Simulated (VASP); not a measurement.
# Settings for Mo: band structure

Mo, Im-3m (no. 229), 1 atom in the cell. RSCAN; PAW potentials Mo_sv (PBE set). VASP 6.6.1.

Wanted: band energies at the path's corners within 0.02 eV.

What the run is for: bands; Accuracy asked: standard; Route: KPOINTS_OPT.

Band energies at the path's corners: counted from the Fermi level of the mesh, whose own shifts they hold.

POSCAR:
```
Mo
1.0
   -1.5838089719      1.5838089719      1.5838089719
    1.5838089719     -1.5838089719      1.5838089719
    1.5838089719      1.5838089719     -1.5838089719
Mo
1
Direct
    0.0000000000      0.0000000000      0.0000000000
```

The series start from Plane-wave cutoff (eV): 280; Smearing width (eV): 0.1; k-point mesh: 13 × 13 × 13; Bands in all (NBANDS): 21; Aspherical gradient terms in the spheres (LASPH): yes; Highest l that the mixer handles (LMAXMIX): 4. Each series keeps the choices made before it, and each single choice may use up half of a tolerance.

## Plane-wave cutoff (eV)

| Plane-wave cutoff (eV) | Band energies at the path's corners, largest deviation (eV) | Time (s) |
|---|---|---|
| 200 | 0.120 | 39 |
| 240 | 0.007 | 41 |
| 280 | 0.004 | 56 |
| 320 | 0.002 | 58 |
| 390 | 0.001 | 90 |
| 490 (reference) | 0.000 | 115 |

Chosen: 240, the loosest value from which every tighter one stays within half of the tolerance.

## Smearing width (eV)

| Smearing width (eV) | Band energies at the path's corners, largest deviation (eV) | Time (s) |
|---|---|---|
| 0.4 | 0.068 | 38 |
| 0.3 | 0.043 | 38 |
| 0.2 | 0.027 | 39 |
| 0.15 | 0.021 | 40 |
| 0.1 | 0.013 | 41 |
| 0.05 (reference) | 0.000 | 42 |

Chosen: 0.05; the next looser run is off by more than half of the tolerance, so convergence isn't shown beyond this value.

These runs use the 13 × 13 × 13 mesh.

## k-point mesh

| k-point mesh | Band energies at the path's corners, largest deviation (eV) | Time (s) |
|---|---|---|
| 5 × 5 × 5 | 0.181 | 16 |
| 7 × 7 × 7 | 0.080 | 17 |
| 9 × 9 × 9 | 0.091 | 24 |
| 11 × 11 × 11 | 0.200 | 29 |
| 13 × 13 × 13 | 0.121 | 42 |
| 16 × 16 × 16 | 0.085 | 59 |
| 19 × 19 × 19 | 0.024 | 84 |
| 23 × 23 × 23 | 0.033 | 137 |
| 27 × 27 × 27 (reference) | 0.000 | 187 |

Chosen: 27 × 27 × 27; the next looser run is off by more than half of the tolerance, so convergence isn't shown beyond this value.

## Bands in all (NBANDS)

| Bands in all (NBANDS) | Band energies at the path's corners, largest deviation (eV) | Time (s) |
|---|---|---|
| 12 | 0.000 | 108 |
| 13 | 0.000 | 116 |
| 14 | 0.000 | 125 |
| 16 | 0.000 | 145 |
| 21 | 0.000 | 187 |
| 31 (reference) | 0.000 | 280 |

Chosen: 12.

## Aspherical gradient terms in the spheres (LASPH)

| Aspherical gradient terms in the spheres (LASPH) | Band energies at the path's corners, largest deviation (eV) | Time (s) |
|---|---|---|
| yes | 0.000 | 108 |
| no | 0.040 | 108 |

Chosen: yes; no other choice that stays within half of the tolerance saves 30 % of the time.

## Highest l that the mixer handles (LMAXMIX)

| Highest l that the mixer handles (LMAXMIX) | Band energies at the path's corners, largest deviation (eV) | Time (s) |
|---|---|---|
| 4 | 0.000 | 108 |
| 2 | 0.000 | 106 |
| 6 | 0.000 | 109 |

Chosen: 4.

## All choices together

| Input | Band energies at the path's corners, largest deviation (eV) | Time (s) |
|---|---|---|
| the program's defaults (naive) | 0.059 | 4.5 |
| chosen settings | 0.007 | 108 |
| reference settings throughout | 0.000 | 847 |

The chosen settings stay within the tolerance of the reference run, but the reference itself isn't shown to be converged in: Smearing width (eV), k-point mesh.

## The input

INCAR:
```
SYSTEM = Mo
METAGGA  = RSCAN          ! meta-GGA
ISMEAR   = 1              ! smearing method
SIGMA    = 0.05           ! smearing width, eV
LWAVE    = .False.        ! write WAVECAR
LCHARG   = .False.        ! write CHGCAR
NBANDS   = 12             ! bands
PREC     = Accurate       ! precision mode
LASPH    = .True.         ! aspherical terms in the spheres
LREAL    = .False.        ! projectors in reciprocal space
ALGO     = Normal         ! electronic algorithm
EDIFF    = 1E-6           ! SCF threshold, eV
NELM     = 120            ! most SCF steps
GGA_COMPAT= .False.      
ENCUT    = 240            ! plane-wave cutoff, eV
LMAXMIX  = 4              ! l up to which the mixer works
LMIXTAU  = .True.        
```

KPOINTS:
```
Automatic mesh
0
Gamma
  27 27 27
  0 0 0
```

KPOINTS_OPT:
```
path GHNGPH,PN
12
line-mode
reciprocal
 0.0000000000  0.0000000000  0.0000000000  G
 0.5000000000 -0.5000000000  0.5000000000  H

 0.5000000000 -0.5000000000  0.5000000000  H
 0.0000000000  0.0000000000  0.5000000000  N

 0.0000000000  0.0000000000  0.5000000000  N
 0.0000000000  0.0000000000  0.0000000000  G

 0.0000000000  0.0000000000  0.0000000000  G
 0.2500000000  0.2500000000  0.2500000000  P

 0.2500000000  0.2500000000  0.2500000000  P
 0.5000000000 -0.5000000000  0.5000000000  H

 0.2500000000  0.2500000000  0.2500000000  P
 0.0000000000  0.0000000000  0.5000000000  N
```

Commands:
```
cat potpaw_PBE.64/Mo_sv/POTCAR > POTCAR
mpirun -np 1 vasp_std > vasp.out
```

The chosen input took VASP 6.6.1 108 s on 1 core (AMD EPYC 7R13 (Zen 3)), a shared host.

## An input that fails: fixed density asked without a density file (and a path of k points in place of the mesh)

VASP's message: ERROR: charge density could not be read from file CHGCAR for ICHARG>10.

Changes against the starting input:
```
- NELM = 120
+ NELM = 67
+ ICHARG = 11
```
